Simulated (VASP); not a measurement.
# NbTe2 (P-3m1) in VASP: further runs

NbTe2 is run at these levels: PBEsol; tasks: single point, relaxation of cell and atoms.

Program: VASP 6.6.1. These are calculated values, not measurements. Logs are shortened: lines on timing, memory, paths and dates and some standing lists are left out, and cuts for length are marked.

## (1) The cell of the first run

The structure is trigonal, space group P-3m1 (No. 164). Conventional cell: a = 3.560 Å, b = 3.560 Å, c = 6.379 Å, α = 90.00°, β = 90.00°, γ = 120.00°. Within 3.6 Å of Nb (site symmetry -3m) lie 6 Te at 2.75 Å and 6 Nb at 3.56 Å. Te (site symmetry 3m) has 3 Nb at 2.75 Å and 9 Te at 3.41 to 3.56 Å within 3.6 Å.

## (2) Single point, PBEsol

INCAR

```
SYSTEM = NbTe2
PREC = Accurate
ENCUT = 520
EDIFF = 1E-6
ISMEAR = 1
SIGMA = 0.15
LREAL = .FALSE.
LASPH = .TRUE.
NELM = 100
ALGO = Normal
ISIF = 2
LWAVE = .FALSE.
LCHARG = .FALSE.
GGA = PS
NBANDS = 20
```

KPOINTS

```
regular mesh
0
G
  9 9 4
  0 0 0
```

POSCAR

```
NbTe2
1.0
    3.5602691654      0.0000000000      0.0000000000
   -1.7801345827      3.0832835416      0.0000000000
    0.0000000000      0.0000000000      6.3785721416
Nb Te
1 2
Direct
    0.0000000000      0.0000000000      0.0000000000
    0.6666666667      0.3333333333      0.7130711374
    0.3333333333      0.6666666667      0.2869288626
```

Potentials or basis: VASP PAW PBE potentials, release 64 (Nb_sv, Te).

The run is started by

```console
cat potpaw_PBE.64/Nb_sv/POTCAR potpaw_PBE.64/Te/POTCAR > POTCAR
mpirun -np 1 vasp_std > vasp.out
```

OUTCAR:

```text
SYSTEM = NbTe2
   PREC = Accurate
   ENCUT = 520
   EDIFF = 1E-6
   ISMEAR = 1
   LREAL = .FALSE.
   LASPH = .TRUE.
   NELM = 100
   ISIF = 2
   GGA = PS

 ion  position               nearest neighbor table
   1  0.000  0.000  0.000-   2 2.75   3 2.75   2 2.75   3 2.75   2 2.75   3 2.75
   2  0.667  0.333  0.713-   1 2.75   1 2.75   1 2.75   3 3.41   3 3.41   3 3.41
   3  0.333  0.667  0.287-   1 2.75   1 2.75   1 2.75   2 3.41   2 3.41   2 3.41

  LATTYP: Found a hexagonal cell.
 ALAT       =     3.5602691654
 C/A-ratio  =     1.7915982880

  Lattice vectors:

 A1 = (   3.5602691654,   0.0000000000,   0.0000000000)
 A2 = (  -1.7801345827,   3.0832835416,   0.0000000000)
 A3 = (   0.0000000000,   0.0000000000,   6.3785721416)

Analysis of symmetry for initial positions (statically):
=====================================================================
 Subroutine PRICEL returns:
 Original cell was already a primitive cell.

 Routine SETGRP: Setting up the symmetry group for a
 hexagonal supercell.

 Subroutine GETGRP returns: Found 12 space group operations
 (whereof 12 operations were pure point group operations)
 out of a pool of 24 trial point group operations.

The static configuration has the point symmetry D_3d.

Analysis of symmetry for dynamics (positions and initial velocities):
=====================================================================
 Subroutine PRICEL returns:
 Original cell was already a primitive cell.

 Routine SETGRP: Setting up the symmetry group for a
 hexagonal supercell.

 Subroutine GETGRP returns: Found 12 space group operations
 (whereof 12 operations were pure point group operations)
 out of a pool of 24 trial point group operations.

The dynamic configuration has the point symmetry D_3d.

 Subroutine INISYM returns: Found 12 space group operations
 (whereof 12 operations are pure point group operations),
 and found     1 'primitive' translations

----------------------------------------------------------------------------------------

                                     Primitive cell

  volume of cell :      70.0196

  direct lattice vectors                    reciprocal lattice vectors
     3.560269165  0.000000000  0.000000000     0.280877640  0.162164781  0.000000000
    -1.780134583  3.083283542  0.000000000     0.000000000  0.324329562  0.000000000
     0.000000000  0.000000000  6.378572142     0.000000000  0.000000000  0.156774898

  length of vectors
     3.560269165  3.560269165  6.378572142     0.324329562  0.324329562  0.156774898

  position of ions in fractional coordinates (direct lattice)
     0.000000000  0.000000000  0.000000000
     0.666666667  0.333333333  0.713071137
     0.333333333  0.666666667  0.286928863

  ion indices of the primitive-cell ions
   primitive index   ion index
                 1           1
                 2           2
                 3           3

----------------------------------------------------------------------------------------

 KPOINTS: regular mesh

Automatic generation of k-mesh.
 Grid dimensions read from file:
 generate k-points for:    9    9    4

 Generating k-lattice:

  Cartesian coordinates                     Fractional coordinates (reciprocal lattice)
     0.031208627  0.018018309  0.000000000     0.111111111  0.000000000  0.000000000
     0.000000000  0.036036618  0.000000000     0.000000000  0.111111111  0.000000000
     0.000000000  0.000000000  0.039193725     0.000000000  0.000000000  0.250000000

  Length of vectors
     0.036036618  0.036036618  0.039193725

  Shift w.r.t. Gamma in fractional coordinates (k-lattice)
     0.000000000  0.000000000  0.000000000

 Subroutine IBZKPT returns following result:
 ===========================================

 Found     43 irreducible k-points:

 Following reciprocal coordinates:
            Coordinates               Weight
  0.000000  0.000000  0.000000      1.000000
  0.111111  0.000000  0.000000      6.000000
  0.222222  0.000000  0.000000      6.000000
  0.333333 -0.000000  0.000000      6.000000
  0.444444  0.000000  0.000000      6.000000
  0.111111  0.111111  0.000000      6.000000
[... 16 lines left out ...]
  0.222222  0.111111  0.250000     12.000000
 -0.111111  0.333333  0.250000     12.000000
 [... further k-points ...]
   k-points           NKPTS =     43   k-points in BZ     NKDIM =     43   number of bands    NBANDS=     20
   number of dos      NEDOS =    301   number of ions     NIONS =      3
   total plane-waves  NPLWV =  37632
   dimension x,y,z NGX =    28 NGY =   28 NGZ =   48
   dimension x,y,z NGXF=    56 NGYF=   56 NGZF=   96
   ions per type =               1   2
   NGX,Y,Z   is equivalent  to a cutoff of  13.07, 13.07, 12.51 a.u.
   NGXF,Y,Z  is equivalent  to a cutoff of  26.15, 26.15, 25.02 a.u.
 SYSTEM =  NbTe2
   PREC   = accura    normal or accurate (medium, high low for compatibility)
   ISTART =      0    job   : 0-new  1-cont  2-samecut
   ICHARG =      2    charge: 1-file 2-atom 10-const
   ISPIN  =      1    spin polarized calculation?
   LNONCOLLINEAR =      F non collinear calculations
   LSORBIT =      F    spin-orbit coupling
   LASPH  =      T    aspherical Exc in radial PAW
   ENCUT  =  520.0 eV  38.22 Ry    6.18 a.u.   6.62  6.62 11.86*2*pi/ulx,y,z
   NELM   =    100;   NELMIN=  2; NELMDL= -5     # of ELM steps
   EDIFF  = 0.1E-05   stopping-criterion for ELM
   LREAL  =      F    real-space projection
   EDIFFG = 0.1E-04   stopping-criterion for IOM
   NSW    =      0    number of steps for IOM
   IBRION =     -1    ionic relax: 0-MD 1-quasi-New 2-CG
   NFREE  =      0    steps in history (QN), initial steepest desc. (CG)
   ISIF   =      2    stress and relaxation
   ISYM   =      2    0-nonsym 1-usesym 2-fastsym
   POTIM  = 0.5000    time-step for ionic-motion
   TEBEG  =    0.0;   TEEND  =   0.0 temperature during run
   PSTRESS=    0.0 pullay stress
   NELECT =      25.0000    total number of electrons
   NUPDOWN=      -1.0000    fix difference up-down
   EMIN   =  10.00;   EMAX   =-10.00  energy-range for DOS
   EFERMI =   0.00;   METHOD = LEGACY
   ISMEAR =     1;   SIGMA  =   0.15  broadening in eV -4-tet -1-fermi 0-gaus
   EFERMI_NEDOS =   21; number of points for ismear=-14 and -15
   IALGO  =     38    algorithm
   IMIX   =      4    mixing-type and parameters
     AMIX     =   0.40;   BMIX     =  1.00
     AMIX_MAG =   1.60;   BMIX_MAG =  1.00
  volume/ion in A,a.u.               =      23.34       157.51
  Fermi-wavevector in a.u.,A,eV,Ry     =   1.161399  2.194727 18.352197  1.348848
  Thomas-Fermi vector in A             =   2.297972
   LORBIT       =      0    0 simple, 1 ext, 2 COOP (PROOUT), +10 PAW based schemes
   GGA     = PS    functional components
   LHFCALC =     F    Hartree Fock is set to
   AEXX    =    0.0000 exact exchange contribution
   IVDW    =     0    specifies the selected vdW correction
   LEPSILON=     F    determine dielectric tensor
   LRPA    =     F    only Hartree local field effects (RPA)
 non-spin polarized calculation
 Methfessel and Paxton  Order N= 1 SIGMA  =   0.15
  energy-cutoff  :      520.00
  volume of cell :       70.02
 maximum number of plane-waves:      1920
 NGX is ok and might be reduce to    28
   NGX = 13   NGY = 13   NGZ = 23

 number of electron      25.0000001 magnetization

 Free energy of the ion-electron system (eV)
  ---------------------------------------------------
  ext. energy  EPLUGINS =         0.00000000
  ---------------------------------------------------
  free energy    TOTEN  =       -19.23747655 eV

  energy without entropy =      -19.23502677  energy(sigma->0) =      -19.23665996

 E-fermi :   9.7456     XC(G=0): -11.0149

 val. band max:        9.7244375381   @ k =   0.4444   0.1111   0.2500
 cond. band min:       9.7803100941   @ k =   0.4444   0.1111   0.0000
 fundamental gap:      0.0558725559
 Fermi energy:         9.7456323138

 k-point     1 :       0.0000    0.0000    0.0000
  band No.  band energies     occupation
      1     -45.4602      2.00000
      2     -21.6079      2.00000
      3     -21.5261      2.00000
      4     -21.5261      2.00000
      5      -4.0315      2.00000
      6      -1.9085      2.00000
[... 12 lines left out ...]
     19      16.1978      0.00000
     20      17.5872      0.00000

 k-point     2 :       0.1111    0.0000    0.0000
  band No.  band energies     occupation
      1     -45.4584      2.00000
      2     -21.6024      2.00000
      3     -21.5493      2.00000
      4     -21.5313      2.00000
      5      -3.8532      2.00000
      6      -1.8339      2.00000
[... 12 lines left out ...]
     19      16.7877      0.00000
     20      17.2745      0.00000

 k-point     3 :       0.2222    0.0000    0.0000
  band No.  band energies     occupation
      1     -45.4538      2.00000
      2     -21.6082      2.00000
      3     -21.5879      2.00000
      4     -21.5446      2.00000
      5      -3.3416      2.00000
      6      -1.6348      2.00000
[... 12 lines left out ...]
     19      16.5444      0.00000
     20      17.7293      0.00000

 k-point     4 :       0.3333   -0.0000    0.0000
  band No.  band energies     occupation
      1     -45.4485      2.00000
      2     -21.6737      2.00000
      3     -21.5719      2.00000
      4     -21.5597      2.00000
      5      -2.5834      2.00000
      6      -1.4057      2.00000
[... 429 lines left out ...]
 k-point    23 :       0.2222    0.1111    0.2500
  band No.  band energies     occupation
      1     -45.4503      2.00000
      2     -21.6453      2.00000
      3     -21.5779      2.00000
      4     -21.5613      2.00000
      5      -2.7172      2.00000
      6      -1.7163      2.00000
[... 12 lines left out ...]
     19      16.2829      0.00000
     20      17.4437      0.00000

 k-point    24 :      -0.1111    0.3333    0.2500
  band No.  band energies     occupation
      1     -45.4503      2.00000
      2     -21.6453      2.00000
      3     -21.5779      2.00000
      4     -21.5613      2.00000
      5      -2.7762      2.00000
      6      -1.6075      2.00000
[... 12 lines left out ...]
     19      15.7622      0.00000
     20      17.9171      0.00000

 [... further k-points ...]

------------------------ aborting loop because EDIFF is reached ----------------------------------------

  FORCE on cell =-STRESS in cart. coord.  units (eV):
  Direction    XX          YY          ZZ          XY          YZ          ZX
  --------------------------------------------------------------------------------------
  -------------------------------------------------------------------------------------
  Total        2.1449890      2.1449890      2.1454570      0.0000000      0.0000000      0.0000000
  in kB       49.0812808     49.0812808     49.0919879      0.0000000      0.0000000      0.0000000
  external PRESSURE =      49.0848499 kB  Pullay stress =       0.0000000 kB

 VOLUME and BASIS-vectors are now :
 -----------------------------------------------------------------------------
  energy-cutoff  :      520.00
  volume of cell :       70.02
      direct lattice vectors                 reciprocal lattice vectors
     3.560269165  0.000000000  0.000000000     0.280877640  0.162164781  0.000000000
    -1.780134583  3.083283542  0.000000000     0.000000000  0.324329562  0.000000000
     0.000000000  0.000000000  6.378572142     0.000000000  0.000000000  0.156774898

 POSITION                                       TOTAL-FORCE (eV/Angst)
 -----------------------------------------------------------------------------------
      0.00000      0.00000      0.00000         0.000000      0.000000      0.000000
      1.78013      1.02776      4.54838        -0.000000      0.000000     -0.008260
     -0.00000      2.05552      1.83020         0.000000      0.000000      0.008260
 -----------------------------------------------------------------------------------
    total drift:                               -0.000000      0.000000     -0.000000

  FREE ENERGIE OF THE ION-ELECTRON SYSTEM (eV)
  ---------------------------------------------------
  free  energy   TOTEN  =       -19.2374765546 eV

  energy  without entropy=      -19.2350267681  energy(sigma->0) =      -19.23665996
```

Wall time 49 s (1 thread of Intel Xeon Platinum 8259CL at 2.50GHz (Skylake/Cascade Lake), shared host); peak memory 0.21 GiB.

Results:

```yaml
Free_energy: -19.2375 eV
Pressure: 4.9 GPa
Largest_force: 0.008 eV/Å
Band_gap_on_the_k_mesh: zero (an odd number of electrons rules out a gap without spin polarisation)
```

Forces on the atoms (eV/Å):
```
Nb   0.000  0.000  0.000
Te   0.000  0.000 -0.008
Te   0.000  0.000  0.008
```

Levels at points of the mesh, in eV from the Fermi level:
```
           k point  band 10  band 11  band 12  band 13  band 14  band 15
(0.00, 0.00, 0.00)    -0.97    -0.03    -0.03     0.38     1.33     1.33
(0.00, 0.00, 0.50)    -2.18    -0.05    -0.05     0.70     0.70     0.81
```

Caveat: the cell stands under pressure; the PAW data sets were made with another functional, which shifts forces and pressure a little; spin-orbit coupling is left out, which moves the levels of the heavy elements; an odd number of electrons without spin polarisation forces a metal; a magnetic or distorted state may lie lower.

(Continued in part 2 of 2.)

The gap in the log of VASP goes by the Fermi energy; the results here count the filled bands.